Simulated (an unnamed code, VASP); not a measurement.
# Cross-check of C (amorphous film on crystalline C, (100)) between VASP and the unnamed code

Aim: how closely do two programs agree when they are given the same cell, functional and k mesh? The cell is taken from a series of runs on this material, whose earlier steps may have relaxed, scaled, displaced or heated it; both programs get it as it stands.

Program: the unnamed code. Level of theory: plane waves, with VASP 6.6.1 beside it; RPBE. Results are calculated unless marked as measured.

## 1. The structure

The cell holds 216 atoms: 216 C. Its edges and angles: a = 10.698 Å, b = 10.698 Å, c = 22.983 Å, α = 90.0°, β = 90.0°, γ = 90.0°. It derives from C (diamond C). As first built, before any earlier steps moved the atoms or strained the cell (in the runner's words): A 3 x 3 x 3 block of diamond C (a = 3.566 A) with its (100) planes normal to z; the lower 33 % held fixed, the rest melted at 8000 K for 10 ps and cooled to 300 K at 100 K/ps with the Tersoff potential (Tersoff, Phys. Rev. B 39, 5566 (1989)); then all atoms free for 10 ps at 300 K, under. . Vacuum lies along c.

## 2. The unnamed code: single point, RPBE

The unnamed code runs on its default PAW (the set named soft_2) files.

A single point takes one fixed geometry, so differences don't come from the geometry; what else differs is listed under the comparison.

input.yaml reads:

```yaml
crystal:
  lattice:
    - [10.698, 0.0, 0.0]
    - [0.0, 10.698, 0.0]
    - [0.0, 0.0, 22.98329]
  atoms:
    - { symbol: C, position: [0.05314, 0.12982, 0.90332] }
    - { symbol: C, position: [0.17165, 0.18278, 0.93204] }
    - { symbol: C, position: [0.0963, 0.25806, 0.97688] }
    - { symbol: C, position: [0.17117, 0.3398, 0.01651] }
    - { symbol: C, position: [0.25677, 0.09513, 0.97123] }
    - { symbol: C, position: [0.33902, 0.17835, 0.01516] }
    - { symbol: C, position: [0.22767, 0.30108, 0.90511] }
    - { symbol: C, position: [0.34112, 0.34815, 0.93895] }
    - { symbol: C, position: [0.13616, 0.39251, 0.90258] }
    - { symbol: C, position: [0.17648, 0.51278, 0.93453] }
    - { symbol: C, position: [0.08416, 0.58775, 0.9737] }
    - { symbol: C, position: [0.16788, 0.68121, 0.01594] }
    - { symbol: C, position: [0.25993, 0.43688, 0.97925] }
    - { symbol: C, position: [0.33243, 0.51882, 0.02013] }
    - { symbol: C, position: [0.22321, 0.6348, 0.90762] }
    - { symbol: C, position: [0.33632, 0.68825, 0.93951] }
    - { symbol: C, position: [0.13051, 0.7262, 0.906] }
    - { symbol: C, position: [0.18079, 0.84171, 0.93639] }
    - { symbol: C, position: [0.08733, 0.93026, 0.97031] }
    - { symbol: C, position: [0.16821, 0.01016, 0.01067] }
    - { symbol: C, position: [0.25738, 0.76478, 0.98413] }
    - { symbol: C, position: [0.34068, 0.84948, 0.02414] }
    - { symbol: C, position: [0.29828, 0.89375, 0.9085] }
    - { symbol: C, position: [0.34847, 0.00823, 0.93885] }
    - { symbol: C, position: [0.46413, 0.06248, 0.91053] }
    - { symbol: C, position: [0.50819, 0.18385, 0.93918] }
    - { symbol: C, position: [0.41794, 0.25906, 0.97937] }
    - { symbol: C, position: [0.5056, 0.35096, 0.02233] }
    - { symbol: C, position: [0.59804, 0.11051, 0.98179] }
    - { symbol: C, position: [0.67911, 0.19349, 0.01972] }
[... 180 atom lines left out ...]
    - { symbol: C, position: [0.53832, 0.86776, 0.31165] }
    - { symbol: C, position: [0.79555, 0.40465, 0.3424] }
    - { symbol: C, position: [0.9814, 0.49601, 0.27276] }
    - { symbol: C, position: [0.04832, 0.23547, 0.19248] }
    - { symbol: C, position: [0.6857, 0.3519, 0.30441] }
    - { symbol: C, position: [0.99822, 0.65316, 0.11814] }
kpoints:
  mp_grid: { grid: [1, 1, 1] }
hamiltonian:
  xc: rpbe
scf:
  occupations: { method: gaussian, width: 0.05 }
output:
  forces: true
  eigenvalues: true
```

Run with:

```
$ dft run input.yaml --threads 4 --pin off --max-ram 8192MiB --backend cpu --events-out ev --progress --plain --runs-dir out
```

Numbers of over 12 decimals in the logs are rounded to 6 here.

The program printed:

```text
Engine: dft, x86_64-unknown-linux-gnu
Pseudopotentials: kind: paw
Pseudopotential: C, paw, valence charge 4, recommended cutoff 420 eV (normal), C.paw
Functional definition: RPBE
  parameter kappa = 0.804
  parameter beta = 0.066725
  exchange = rpbe_x(kappa = kappa, mu = beta*pi^2/3)
  correlation = pbe_c(beta = beta)
Crystal: 216 atoms, lattice volume = 2630.373 Å³
Basis set: ecut = 420 eV, 51353 PW (Γ), exchange–correlation on 144×144×320 points (8 copies of the dense FFT grid, shifted against one another)
Bands: 648, of which v1, the nominal top of the filled ones, is band 432 counted from 1 (431 counted from 0)
Symmetry: 1 space group operations
Space group: P1 (ITA 1), of the structure as read, at distance tolerance 1.4e-4 Å
k-points: 1
Non-local potential: C, projectors of the file, l = 0: 2, l = 1: 2, l = 2: 1
PAW form: soft (Blöchl's): semilocal exchange-correlation on the pseudo side does not see the compensation charge
PAW frozen core: C, regenerated for the run's functional, and the local potential with it (the file was generated under x = pbe(κ = 0.804, μ = 0.219515), c = pbe(β = 0.066725))
PAW one-centre angular grid: C, 110 points (default); XC on 64 Gauss nodes
Initial density: superposition of atomic densities (neutral atoms: chi_scale 0, normalization atom), corrected by the library's trained network
Initial wavefunctions: pseudopotential atomic-orbital guess
Functional: x = rpbe, c = pbe(β = 0.066725)
SCF iter   1: F=—  HF=-54253.571017 eV  |F-HF|=—  |Δ(HF+E_count)|=         —  Δρ=1.37e-2  dr2=1.28e1  ethr=1.77e-3  ⟨swp⟩=7.0  Hψ=3321  notcnv=0  defer=173
preconditioner: auto → LDOS  [insulator: Δε(μ)=0.092 eV  Ē_g=13.932 eV  σ=0.050 eV  W_gap=0.81  n_scr=508 (ndim 8)  ℏωp=21.3 eV  f_vac=0.365  D(μ)=19.43/eV (n_scr^D=56)  ε∞_Penn≈3.3  β→1.0]
SCF iter   2: F=—  HF=-54253.174145 eV  |F-HF|=—  |Δ(HF+E_count)|=   3.97e-1  Δρ=1.05e-2  dr2=7.89e0  ethr=1.48e-3  ⟨swp⟩=2.0  Hψ=978  notcnv=0  defer=209
SCF iter   3: F=—  HF=-54252.034497 eV  |F-HF|=—  |Δ(HF+E_count)|=    1.14e0  Δρ=2.63e-3  dr2=4.33e-1  ethr=9.14e-4  ⟨swp⟩=4.0  Hψ=1950  notcnv=0  defer=204
automatic band count: iteration 3 solves 500 bands in place of 648: the levels show a gap, and the empty bands left out lie too high to hold charge; the band table lists the bands solved (type scf.n_extra_bands for more)
automatic band count: iteration 3 solves 648 bands in place of 500: the fill leaves degenerate levels part filled, so the SCF keeps every band
SCF iter   4: F=—  HF=-54251.997577 eV  |F-HF|=—  |Δ(HF+E_count)|=   3.69e-2  Δρ=1.03e-3  dr2=4.84e-2  ethr=5.01e-5  ⟨swp⟩=2.0  Hψ=856  notcnv=0  defer=204
SCF iter   5: F=—  HF=-54251.993143 eV  |F-HF|=—  |Δ(HF+E_count)|=   4.43e-3  Δρ=5.11e-4  dr2=1.04e-2  ethr=5.60e-6  ⟨swp⟩=3.0  Hψ=861  notcnv=0  defer=204
SCF iter   6: F=—  HF=-54251.992810 eV  |F-HF|=—  |Δ(HF+E_count)|=   3.33e-4  Δρ=2.77e-4  dr2=3.32e-3  ethr=1.20e-6  ⟨swp⟩=3.0  Hψ=707  notcnv=0  defer=204
SCF iter   7: F=—  HF=-54251.992875 eV  |F-HF|=—  |Δ(HF+E_count)|=   6.49e-5  Δρ=1.58e-4  dr2=1.17e-3  ethr=3.85e-7  ⟨swp⟩=3.0  Hψ=812  notcnv=0  defer=204
SCF iter   8: F=—  HF=-54251.992863 eV  |F-HF|=—  |Δ(HF+E_count)|=   1.15e-5  Δρ=8.20e-5  dr2=3.44e-4  ethr=1.36e-7  ⟨swp⟩=3.0  Hψ=832  notcnv=0  defer=204
SCF iter   9: F=—  HF=-54251.992848 eV  |F-HF|=—  |Δ(HF+E_count)|=   1.53e-5  Δρ=4.02e-5  dr2=8.12e-5  ethr=3.98e-8  ⟨swp⟩=3.0  Hψ=823  notcnv=0  defer=204
SCF iter  10: F=—  HF=-54251.994678 eV  |F-HF|=—  |Δ(HF+E_count)|=   1.83e-3  Δρ=2.10e-5  dr2=1.91e-5  ethr=9.40e-9  ⟨swp⟩=3.0  Hψ=847  notcnv=0  defer=204
SCF iter  11: F=—  HF=-54251.994681 eV  |F-HF|=—  |Δ(HF+E_count)|=   3.07e-6  Δρ=1.18e-5  dr2=5.74e-6  ethr=2.21e-9  ⟨swp⟩=2.0  Hψ=649  notcnv=0  defer=204
SCF iter  12: F=—  HF=-54251.994682 eV  |F-HF|=—  |Δ(HF+E_count)|=   1.46e-6  Δρ=7.03e-6  dr2=2.06e-6  ethr=6.64e-10  ⟨swp⟩=2.0  Hψ=706  notcnv=0  defer=204
SCF iter  13: F=—  HF=-54251.994683 eV  |F-HF|=—  |Δ(HF+E_count)|=   3.05e-7  Δρ=3.82e-6  dr2=6.09e-7  ethr=2.39e-10  ⟨swp⟩=2.0  Hψ=853  notcnv=0  defer=204
SCF iter  14: F=—  HF=-54251.994683 eV  |F-HF|=—  |Δ(HF+E_count)|=   7.35e-8  Δρ=2.12e-6  dr2=1.90e-7  ethr=7.05e-11  ⟨swp⟩=4.0  Hψ=941  notcnv=0  defer=204
SCF iter  15: F=-54251.994683 eV  HF=-54251.994683 eV  |F-HF|=2.50e-8  |Δ(HF+E_count)|=   2.49e-8  Δρ=1.10e-6  dr2=5.09e-8  ethr=1.16e-11  ⟨swp⟩=24.0  Hψ=4645  notcnv=0
SCF 1 converged in 15 iterations: F = -54251.994683 eV  dr2 = 5.09e-8
  greatest PAW one-centre occupation: 0.691 electrons in one spin orbital (limit 2), on the C atom at site 113 (counted from 0), in its partial waves of l = 0
SCF converged after 15 iterations
Free energy (F): -54251.994683 eV
Harris-Foulkes:  -54251.994683 eV  (|F-HF|=2.50e-8)
Internal energy: -54251.933468 eV  (E = F + TS)
E sigma→0 (E₀):  -54251.964075 eV
Entropy (-TS):   -0.061214 eV (-0.283 meV/atom)
[...]
atom 169  C     -0.19687180     1.66485712    -2.14012642
  atom 170  C      0.15771193     0.51416731    -0.42327110
  atom 171  C     -0.01008799    -0.02120228     0.01410700
  atom 172  C      0.05127053    -0.00533942     0.04259225
  atom 173  C      0.01180888     0.00028359     0.02602441
  atom 174  C     -0.03764374     0.01161448     0.21060396
  atom 175  C      1.03663362     0.16624523    -1.19229298
  atom 176  C      0.11888552    -0.02947380    -0.07733311
  atom 177  C      0.34258660    -0.45089225    -2.26749386
  atom 178  C      0.00107185     0.02762883     0.00356958
  atom 179  C     -0.08043258     0.01704051    -0.00251101
  atom 180  C     -0.04033025     0.05162087     0.01745901
  atom 181  C      0.12285080    -0.20203683    -0.14565265
  atom 182  C      0.08127751    -0.00620205     0.01296206
  atom 183  C     -0.07157035     0.08649282     0.03913477
  atom 184  C      0.63857551    -0.23287426    -1.10614518
  atom 185  C      1.22019424     2.85097519    -4.75485339
  atom 186  C     -0.18887634    -0.09539997    -2.70869845
  atom 187  C     -0.01499897    -0.01444191    -0.09642489
  atom 188  C     -0.08208263    -0.03539636     0.04890962
  atom 189  C      1.10731210     1.29227892     0.67656746
  atom 190  C     -0.05445424    -0.00998160    -0.00069603
  atom 191  C     -0.01863169    -0.07006132    -0.01803840
  atom 192  C     -0.49579080     0.17227915     0.20435601
[...]
atom 209  C     -0.01831753     0.01292103    -0.02023766
  atom 210  C     -0.24725751    -0.17467605    -0.23894381
  atom 211  C     -0.02597568     0.06680588     0.08174820
  atom 212  C      0.00841911    -0.01108345    -0.00358097
  atom 213  C     -0.16677382    -0.15562855     0.08340728
  atom 214  C      0.08186003    -0.41182416    -0.20579896
  atom 215  C     -0.05141206     0.01349635     0.02009522
  atom 216  C     -0.13956996     0.56225082    -3.30377362
  max |Σ_I F_I| component: 3.66e-5 eV/Å
--- Band table (eV) ---
  k-point 0: bands = [... 428 lower, 3.8677, 3.9346, 4.0605, 4.1159, 4.1283, 4.2622, 4.3655, 4.3887, ... 212 higher]
```

The job ended after 61 s (4 threads of AMD EPYC 7R43 (Zen 3), shared host; peak memory 4.2 GiB).

## 3. VASP: single point, RPBE

The same cell, functional, mesh and smearing now go to VASP, with its own data sets.

Lines of VASP's logs that name or quote its potential files are left out.

INCAR reads:

```
SYSTEM = C
PREC = Accurate
ENCUT = 520
EDIFF = 1E-06
NELM = 120
ISMEAR = 0
SIGMA = 0.05
LREAL = Auto
ALGO = Normal
GGA = RP
NBANDS = 583
LORBIT = 11
LWAVE = .FALSE.
LCHARG = .FALSE.
ISIF = 2
LASPH = .TRUE.
GGA_COMPAT = .FALSE.
```

POSCAR reads:

```
C
1.0
   10.6980000000      0.0000000000      0.0000000000
    0.0000000000     10.6980000000      0.0000000000
    0.0000000000      0.0000000000     22.9832900000
C
216
Direct
    0.0531400000      0.1298200000      0.9033200000
    0.1716500000      0.1827800000      0.9320400000
    0.0963000000      0.2580600000      0.9768800000
    0.1711700000      0.3398000000      0.0165100000
    0.2567700000      0.0951300000      0.9712300000
    0.3390200000      0.1783500000      0.0151600000
    0.2276700000      0.3010800000      0.9051100000
    0.3411200000      0.3481500000      0.9389500000
    0.1361600000      0.3925100000      0.9025800000
    0.1764800000      0.5127800000      0.9345300000
    0.0841600000      0.5877500000      0.9737000000
    0.1678800000      0.6812100000      0.0159400000
    0.2599300000      0.4368800000      0.9792500000
    0.3324300000      0.5188200000      0.0201300000
    0.2232100000      0.6348000000      0.9076200000
    0.3363200000      0.6882500000      0.9395100000
    0.1305100000      0.7262000000      0.9060000000
    0.1807900000      0.8417100000      0.9363900000
    0.0873300000      0.9302600000      0.9703100000
    0.1682100000      0.0101600000      0.0106700000
    0.2573800000      0.7647800000      0.9841300000
    0.3406800000      0.8494800000      0.0241400000
    0.2982800000      0.8937500000      0.9085000000
    0.3484700000      0.0082300000      0.9388500000
    0.4641300000      0.0624800000      0.9105300000
    0.5081900000      0.1838500000      0.9391800000
    0.4179400000      0.2590600000      0.9793700000
    0.5056000000      0.3509600000      0.0223300000
    0.5980400000      0.1105100000      0.9817900000
    0.6791100000      0.1934900000      0.0197200000
[... 180 atom lines left out ...]
    0.5383200000      0.8677600000      0.3116500000
    0.7955500000      0.4046500000      0.3424000000
    0.9814000000      0.4960100000      0.2727600000
    0.0483200000      0.2354700000      0.1924800000
    0.6857000000      0.3519000000      0.3044100000
    0.9982200000      0.6531600000      0.1181400000
```

KPOINTS reads:

```
Automatic mesh
0
Gamma
1 1 1
0 0 0
```

The projector-augmented-wave data sets are C (PBE family, release 64).

Run with:

```
$ export OMP_NUM_THREADS=3
$ mpirun -np 1 vasp_gam
```

The program printed:

```text
[banner, memory and clock lines left out]
running    1 mpi-ranks, on    1 nodes
[...]
Offloading initialized ...    1 GPUs detected
[...]
|                                                                             |
|               ----> ADVICE to this user running VASP <----                  |
|                                                                             |
|     You enforced a specific xc type in the INCAR file but a different       |
|     [... a line on the potential file left out ...]
|     I HOPE YOU KNOW WHAT YOU ARE DOING!                                     |
|                                                                             |

 LDA part: xc-table for (Slater+PW92), standard interpolation
 POSCAR, INCAR and KPOINTS ok, starting setup
[...]
entering main loop
       N       E                     dE             d eps       ncg     rms          rms(c)
DAV:   1     0.658045186305E+04    0.65805E+04   -0.48231E+05  1166   0.142E+03
DAV:   2    -0.105968343175E+04   -0.76401E+04   -0.71951E+04  1469   0.336E+02
DAV:   3    -0.171780412902E+04   -0.65812E+03   -0.63783E+03  1436   0.955E+01
DAV:   4    -0.174328316224E+04   -0.25479E+02   -0.25222E+02  1476   0.198E+01
[...]
DAV:  30    -0.167082495979E+04   -0.45228E-05   -0.21210E-07   892   0.435E-04    0.419E-04
DAV:  31    -0.167082496243E+04   -0.26391E-05   -0.27408E-07   892   0.375E-04    0.238E-04
DAV:  32    -0.167082496330E+04   -0.86834E-06   -0.11085E-07   836   0.264E-04
   1 F= -.16708250E+04 E0= -.16707944E+04  d E =-.612204E-01
```

Hardware: 1 × NVIDIA H100 80GB HBM3 (shared with other runs) with 1 MPI rank × 3 threads of AMD EPYC 7R13 (Zen 3), shared host.

OUTCAR, selected parts (step 3):

```text
  FREE ENERGIE OF THE ION-ELECTRON SYSTEM (eV)
  ---------------------------------------------------
  free  energy   TOTEN  =     -1670.8249632987 eV

  energy  without entropy=    -1670.7637428613  energy(sigma->0) =    -1670.79435308
```

## 4. Differences

Known differences besides the potentials themselves: the cutoff is 420 eV in the unnamed code and 520 eV in VASP (PREC = Accurate, projectors in real space); the unnamed code makes its cores anew for this functional, VASP keeps those of its PBE data sets. Total energies have different zeros and are not compared.

Forces on 10 of the 216 atoms, those with the largest forces and the largest differences (eV/Å; atoms numbered as in POSCAR):

```tsv
atom	unnamed code x, y, z	VASP x, y, z
C1	0.478, -0.502, -0.079	0.532, -0.540, -0.108
C3	-0.901, 0.866, 4.590	-0.908, 0.873, 4.578
C23	-0.480, 0.469, -0.245	-0.529, 0.512, -0.278
C39	-0.519, 0.450, -0.231	-0.563, 0.500, -0.262
C59	1.094, -0.956, 4.442	1.094, -0.974, 4.445
C79	-1.718, -3.499, -3.679	-1.720, -3.500, -3.691
C111	3.030, 0.899, -5.262	3.036, 0.910, -5.279
C156	0.477, -0.209, -4.554	0.461, -0.234, -4.531
C185	1.220, 2.851, -4.755	1.215, 2.858, -4.769
C205	-1.061, -1.951, -6.814	-1.074, -1.961, -6.824
```

The forces differ by 18 meV/Å r.m.s., which is 1.7 % of the r.m.s. force of 1.081 eV/Å (both taken over all components). Where the cell holds vacuum, a pressure given here is an average over it and none of the material.

## 5. Summary of results

| Quantity | Value |
| --- | --- |
| r.m.s. force difference (single point, RPBE) | 1.7 % of the r.m.s. force |

**Reading.** The r.m.s. force difference is 1.7 % of the r.m.s. force (single point, RPBE), within the 3 % picked in this series as the mark of a large difference. Such differences can come from data sets, numerical settings and the points named under the comparisons, not from the functional's error against experiment.

[Lines on the potential files, build, host, timing and source positions are cut from VASP's logs without a mark.]

[Logs are printed without paths, hosts, clocks, repeated set-up lines and the standing remarks that a program may print on its own settings, such as how far it seeks lower states.]

[Hosts, paths, dates, database ids (printed as entryN), source tags and the programs' standing remarks are cut or masked in the printed files.]

[VASP runs that did not converge can be left out without a line of their own.]
